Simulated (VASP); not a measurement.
# CaAlSiH (P3m1) in VASP: further runs

CaAlSiH is run at these levels: PBEsol; tasks: single point, relaxation of cell and atoms.

Everything below comes from runs of VASP 6.6.1. Logs are shortened: lines on timing, memory, paths and dates and some standing lists are left out, and cuts for length are marked.

## Step 1: The cell of the first run

The structure is trigonal, space group P3m1 (No. 156). Conventional cell: a = 4.123 Å, b = 4.123 Å, c = 4.552 Å, α = 90.00°, β = 90.00°, γ = 120.00°. Ca (site symmetry 3m) has 3 H at 2.40 Å and 3 Si at 3.11 Å and 3 Al at 3.16 Å within 3.2 Å. Within 2.3 Å of Al (site symmetry 3m) lie 1 H at 1.76 Å. Within 3.5 Å of Si (site symmetry 3m) lie 3 Al at 2.43 Å and 6 Ca at 3.11 to 3.49 Å and 6 H at 3.27 to 3.32 Å. H (site symmetry 3m) has 1 Al at 1.76 Å within 2.3 Å.

## Step 2: Single point, PBEsol

Contents of INCAR:

```
SYSTEM = CaAlSiH
ALGO = Normal
EDIFF = 1E-6
ENCUT = 520
GGA = PS
ISIF = 2
ISMEAR = 0
LASPH = .TRUE.
LCHARG = .TRUE.
LELF = .TRUE.
LREAL = .FALSE.
LVHAR = .TRUE.
LWAVE = .FALSE.
NBANDS = 17
NELM = 100
PREC = Accurate
SIGMA = 0.01
```

Contents of KPOINTS:

```
k-points
0
G
  12 12 8
  0 0 0
```

Contents of POSCAR:

```
CaAlSiH
1.0
    4.1231916073      0.0000000000      0.0000000000
   -2.0615958037      3.5707886766      0.0000000000
    0.0000000000      0.0000000000      4.5518143652
Ca Al Si H
1 1 1 1
Direct
    0.0000000000      0.0000000000      1.0047868155
    0.6666666667      0.3333333333      0.4620182021
    0.3333333333      0.6666666667      0.5655950739
    0.6666666667      0.3333333333      0.0742999084
```

Potentials or basis: VASP PAW PBE potentials, release 64 (Ca_sv, Al, Si, H).

Run with:

```
$ cat potpaw_PBE.64/Ca_sv/POTCAR potpaw_PBE.64/Al/POTCAR potpaw_PBE.64/Si/POTCAR potpaw_PBE.64/H/POTCAR > POTCAR
$ mpirun -np 1 vasp_std > vasp.out
```

OUTCAR:

```text
SYSTEM = CaAlSiH
   EDIFF = 1E-6
   ENCUT = 520
   GGA = PS
   ISIF = 2
   ISMEAR = 0
   LASPH = .TRUE.
   LREAL = .FALSE.
   NELM = 100
   PREC = Accurate

 ion  position               nearest neighbor table
   1  0.000  0.000  0.005-   3 3.11   3 3.11   3 3.11   2 3.16   2 3.16   2 3.16
   2  0.667  0.333  0.462-   4 1.76   3 2.43   3 2.43   3 2.43   1 3.16   1 3.16   1 3.16
   3  0.333  0.667  0.566-   2 2.43   2 2.43   2 2.43   1 3.11   1 3.11   1 3.11
   4  0.667  0.333  0.074-   2 1.76

  LATTYP: Found a hexagonal cell.
 ALAT       =     4.1231916073
 C/A-ratio  =     1.1039541207

  Lattice vectors:

 A1 = (   4.1231916073,   0.0000000000,   0.0000000000)
 A2 = (  -2.0615958037,   3.5707886766,   0.0000000000)
 A3 = (   0.0000000000,   0.0000000000,   4.5518143652)

Analysis of symmetry for initial positions (statically):
=====================================================================
 Subroutine PRICEL returns:
 Original cell was already a primitive cell.

 Routine SETGRP: Setting up the symmetry group for a
 hexagonal supercell.

 Subroutine GETGRP returns: Found  6 space group operations
 (whereof  6 operations were pure point group operations)
 out of a pool of 24 trial point group operations.

The static configuration has the point symmetry C_3v.

Analysis of symmetry for dynamics (positions and initial velocities):
=====================================================================
 Subroutine PRICEL returns:
 Original cell was already a primitive cell.

 Routine SETGRP: Setting up the symmetry group for a
 hexagonal supercell.

 Subroutine GETGRP returns: Found  6 space group operations
 (whereof  6 operations were pure point group operations)
 out of a pool of 24 trial point group operations.

The dynamic configuration has the point symmetry C_3v.

 Subroutine INISYM returns: Found  6 space group operations
 (whereof  6 operations are pure point group operations),
 and found     1 'primitive' translations

----------------------------------------------------------------------------------------

                                     Primitive cell

  volume of cell :      67.0166

  direct lattice vectors                    reciprocal lattice vectors
     4.123191607  0.000000000  0.000000000     0.242530567  0.140025088  0.000000000
    -2.061595804  3.570788677  0.000000000     0.000000000  0.280050177  0.000000000
     0.000000000  0.000000000  4.551814365     0.000000000  0.000000000  0.219692615

  length of vectors
     4.123191607  4.123191607  4.551814365     0.280050177  0.280050177  0.219692615

  position of ions in fractional coordinates (direct lattice)
     0.000000000  0.000000000  0.004786815
     0.666666667  0.333333333  0.462018202
     0.333333333  0.666666667  0.565595074
     0.666666667  0.333333333  0.074299908

  ion indices of the primitive-cell ions
   primitive index   ion index
                 1           1
                 2           2
                 3           3
                 4           4

----------------------------------------------------------------------------------------

 KPOINTS: k-points

Automatic generation of k-mesh.
 Grid dimensions read from file:
 generate k-points for:   12   12    8

 Generating k-lattice:

  Cartesian coordinates                     Fractional coordinates (reciprocal lattice)
     0.020210881  0.011668757  0.000000000     0.083333333  0.000000000  0.000000000
     0.000000000  0.023337515  0.000000000     0.000000000  0.083333333  0.000000000
     0.000000000  0.000000000  0.027461577     0.000000000  0.000000000  0.125000000

  Length of vectors
     0.023337515  0.023337515  0.027461577

  Shift w.r.t. Gamma in fractional coordinates (k-lattice)
     0.000000000  0.000000000  0.000000000

 Subroutine IBZKPT returns following result:
 ===========================================

 Found    131 irreducible k-points:

 Following reciprocal coordinates:
            Coordinates               Weight
  0.000000  0.000000  0.000000      1.000000
  0.083333 -0.000000  0.000000      6.000000
  0.166667 -0.000000  0.000000      6.000000
  0.250000 -0.000000  0.000000      6.000000
  0.333333 -0.000000  0.000000      6.000000
  0.416667 -0.000000  0.000000      6.000000
[... 16 lines left out ...]
  0.166667 -0.000000  0.125000      6.000000
  0.000000  0.166667  0.125000      6.000000
 [... further k-points ...]
   k-points           NKPTS =    131   k-points in BZ     NKDIM =    131   number of bands    NBANDS=     17
   number of dos      NEDOS =    301   number of ions     NIONS =      4
   total plane-waves  NPLWV =  36864
   dimension x,y,z NGX =    32 NGY =   32 NGZ =   36
   dimension x,y,z NGXF=    64 NGYF=   64 NGZF=   72
   ions per type =               1   1   1   1
   NGX,Y,Z   is equivalent  to a cutoff of  12.90, 12.90, 13.15 a.u.
   NGXF,Y,Z  is equivalent  to a cutoff of  25.80, 25.80, 26.30 a.u.
 SYSTEM =  CaAlSiH
   PREC   = accura    normal or accurate (medium, high low for compatibility)
   ISTART =      0    job   : 0-new  1-cont  2-samecut
   ICHARG =      2    charge: 1-file 2-atom 10-const
   ISPIN  =      1    spin polarized calculation?
   LNONCOLLINEAR =      F non collinear calculations
   LSORBIT =      F    spin-orbit coupling
   LASPH  =      T    aspherical Exc in radial PAW
   ENCUT  =  520.0 eV  38.22 Ry    6.18 a.u.   7.67  7.67  8.46*2*pi/ulx,y,z
   NELM   =    100;   NELMIN=  2; NELMDL= -5     # of ELM steps
   EDIFF  = 0.1E-05   stopping-criterion for ELM
   LREAL  =      F    real-space projection
   EDIFFG = 0.1E-04   stopping-criterion for IOM
   NSW    =      0    number of steps for IOM
   IBRION =     -1    ionic relax: 0-MD 1-quasi-New 2-CG
   NFREE  =      0    steps in history (QN), initial steepest desc. (CG)
   ISIF   =      2    stress and relaxation
   ISYM   =      2    0-nonsym 1-usesym 2-fastsym
   POTIM  = 0.5000    time-step for ionic-motion
   TEBEG  =    0.0;   TEEND  =   0.0 temperature during run
   PSTRESS=    0.0 pullay stress
   NELECT =      18.0000    total number of electrons
   NUPDOWN=      -1.0000    fix difference up-down
   EMIN   =  10.00;   EMAX   =-10.00  energy-range for DOS
   EFERMI =   0.00;   METHOD = LEGACY
   ISMEAR =     0;   SIGMA  =   0.01  broadening in eV -4-tet -1-fermi 0-gaus
   EFERMI_NEDOS =   21; number of points for ismear=-14 and -15
   IALGO  =     38    algorithm
   IMIX   =      4    mixing-type and parameters
     AMIX     =   0.40;   BMIX     =  1.00
     AMIX_MAG =   1.60;   BMIX_MAG =  1.00
  volume/ion in A,a.u.               =      16.75       113.06
  Fermi-wavevector in a.u.,A,eV,Ry     =   1.056262  1.996045 15.179872  1.115689
  Thomas-Fermi vector in A             =   2.191491
   LORBIT       =      0    0 simple, 1 ext, 2 COOP (PROOUT), +10 PAW based schemes
   GGA     = PS    functional components
   LHFCALC =     F    Hartree Fock is set to
   AEXX    =    0.0000 exact exchange contribution
   IVDW    =     0    specifies the selected vdW correction
   LEPSILON=     F    determine dielectric tensor
   LRPA    =     F    only Hartree local field effects (RPA)
 non-spin polarized calculation
 Gauss-broadening in eV      SIGMA  =   0.01
  energy-cutoff  :      520.00
  volume of cell :       67.02
 maximum number of plane-waves:      1847
 NGX is ok and might be reduce to    32
   NGX = 15   NGY = 15   NGZ = 17

 number of electron      18.0000000 magnetization

 Free energy of the ion-electron system (eV)
  ---------------------------------------------------
  ext. energy  EPLUGINS =         0.00000000
  ---------------------------------------------------
  free energy    TOTEN  =       -16.92791438 eV

  energy without entropy =      -16.92791438  energy(sigma->0) =      -16.92791438

 E-fermi :   5.4296     XC(G=0):  -9.6859

 val. band max:        5.3010372016   @ k =   0.0000   0.0000   0.5000
 cond. band min:       5.5143555574   @ k =   0.0000   0.4167   0.2500
 fundamental gap:      0.2133183557
 Fermi energy:         5.4296310830

 k-point     1 :       0.0000    0.0000    0.0000
  band No.  band energies     occupation
      1     -35.6366      2.00000
      2     -16.8060      2.00000
      3     -16.7011      2.00000
      4     -16.7011      2.00000
      5      -4.9712      2.00000
      6       0.7524      2.00000
[... 9 lines left out ...]
     16       9.2615      0.00000
     17       9.4182      0.00000

 k-point     2 :       0.0833   -0.0000    0.0000
  band No.  band energies     occupation
      1     -35.6362      2.00000
      2     -16.8051      2.00000
      3     -16.7074      2.00000
      4     -16.7024      2.00000
      5      -4.8937      2.00000
      6       0.7085      2.00000
[... 9 lines left out ...]
     16       9.4084      0.00000
     17       9.7731      0.00000

 k-point     3 :       0.1667   -0.0000    0.0000
  band No.  band energies     occupation
      1     -35.6351      2.00000
      2     -16.8027      2.00000
      3     -16.7245      2.00000
      4     -16.7059      2.00000
      5      -4.6645      2.00000
      6       0.5264      2.00000
[... 9 lines left out ...]
     16       9.8972      0.00000
     17      10.1398      0.00000

 k-point     4 :       0.2500   -0.0000    0.0000
  band No.  band energies     occupation
      1     -35.6337      2.00000
      2     -16.7993      2.00000
      3     -16.7476      2.00000
      4     -16.7108      2.00000
      5      -4.2936      2.00000
      6       0.0980      2.00000
[... 9 lines left out ...]
     16      10.5122      0.00000
     17      10.7144      0.00000
[... 343 lines left out ...]
      1     -35.6361      2.00000
      2     -16.8093      2.00000
      3     -16.7070      2.00000
      4     -16.7021      2.00000
      5      -4.8089      2.00000
      6       0.3280      2.00000
[... 9 lines left out ...]
     16       9.5118      0.00000
     17       9.8387      0.00000

 k-point    23 :       0.1667   -0.0000    0.1250
  band No.  band energies     occupation
      1     -35.6350      2.00000
      2     -16.8066      2.00000
      3     -16.7240      2.00000
      4     -16.7056      2.00000
      5      -4.5852      2.00000
      6       0.2838      2.00000
[... 9 lines left out ...]
     16       9.5147      0.00000
     17      10.7214      0.00000

 k-point    24 :       0.0000    0.1667    0.1250
  band No.  band energies     occupation
      1     -35.6350      2.00000
      2     -16.8067      2.00000
      3     -16.7240      2.00000
      4     -16.7056      2.00000
      5      -4.5833      2.00000
      6       0.2545      2.00000
[... 9 lines left out ...]
     16       9.9178      0.00000
     17      10.0612      0.00000

 [... further k-points ...]
[... 5 lines left out ...]
  --------------------------------------------------------------------------------------
  -------------------------------------------------------------------------------------
  Total        0.0558713      0.0558713      0.0305832     -0.0000000      0.0000000     -0.0000000
  in kB        1.3357253      1.3357253      0.7311584     -0.0000000      0.0000000     -0.0000000
  external PRESSURE =       1.1342030 kB  Pullay stress =       0.0000000 kB

 VOLUME and BASIS-vectors are now :
 -----------------------------------------------------------------------------
  energy-cutoff  :      520.00
  volume of cell :       67.02
      direct lattice vectors                 reciprocal lattice vectors
     4.123191607  0.000000000  0.000000000     0.242530567  0.140025088  0.000000000
    -2.061595804  3.570788677  0.000000000     0.000000000  0.280050177  0.000000000
     0.000000000  0.000000000  4.551814365     0.000000000  0.000000000  0.219692615

 POSITION                                       TOTAL-FORCE (eV/Angst)
 -----------------------------------------------------------------------------------
      0.00000      0.00000      0.02179         0.000000      0.000000      0.001752
      2.06160      1.19026      2.10302        -0.000000     -0.000000      0.000343
     -0.00000      2.38053      2.57448         0.000000     -0.000000     -0.001651
      2.06160      1.19026      0.33820         0.000000      0.000000     -0.000445
 -----------------------------------------------------------------------------------
    total drift:                                0.000000     -0.000000      0.000402

  FREE ENERGIE OF THE ION-ELECTRON SYSTEM (eV)
  ---------------------------------------------------
  free  energy   TOTEN  =       -16.9279143784 eV

  energy  without entropy=      -16.9279143784  energy(sigma->0) =      -16.92791438
```

It took 47 s on 1 thread of Intel Xeon 6975P-C (Granite Rapids), shared host; peak memory 0.32 GiB.

Results:

* Free energy: -16.9279 eV
* Pressure: 0.1 GPa
* Band gap on the k mesh: 0.21 eV (least direct gap 1.15 eV)

Levels at points of the mesh, in eV from the valence-band top:
| k point | band 6 | band 7 | band 8 | band 9 | band 10 | band 11 | band 12 | band 13 |
| --- | --- | --- | --- | --- | --- | --- | --- | --- |
| (0.00, 0.00, 0.00) | -4.55 | -1.98 | -1.19 | -1.19 | 1.29 | 2.36 | 2.36 | 3.38 |
| (0.50, 0.00, 0.00) | -7.02 | -3.31 | -2.13 | -1.06 | 0.22 | 1.89 | 2.37 | 2.45 |
| (0.00, 0.00, 0.50) | -6.76 | -0.66 | -0.66 | 0.00 | 1.15 | 1.15 | 2.02 | 2.02 |
| (0.50, 0.00, 0.50) | -6.14 | -5.01 | -2.36 | -2.33 | 0.86 | 2.70 | 3.81 | 4.13 |

Caveat: the PAW data sets were made with another functional, which shifts forces and pressure a little.

(Continued in part 2 of 2.)
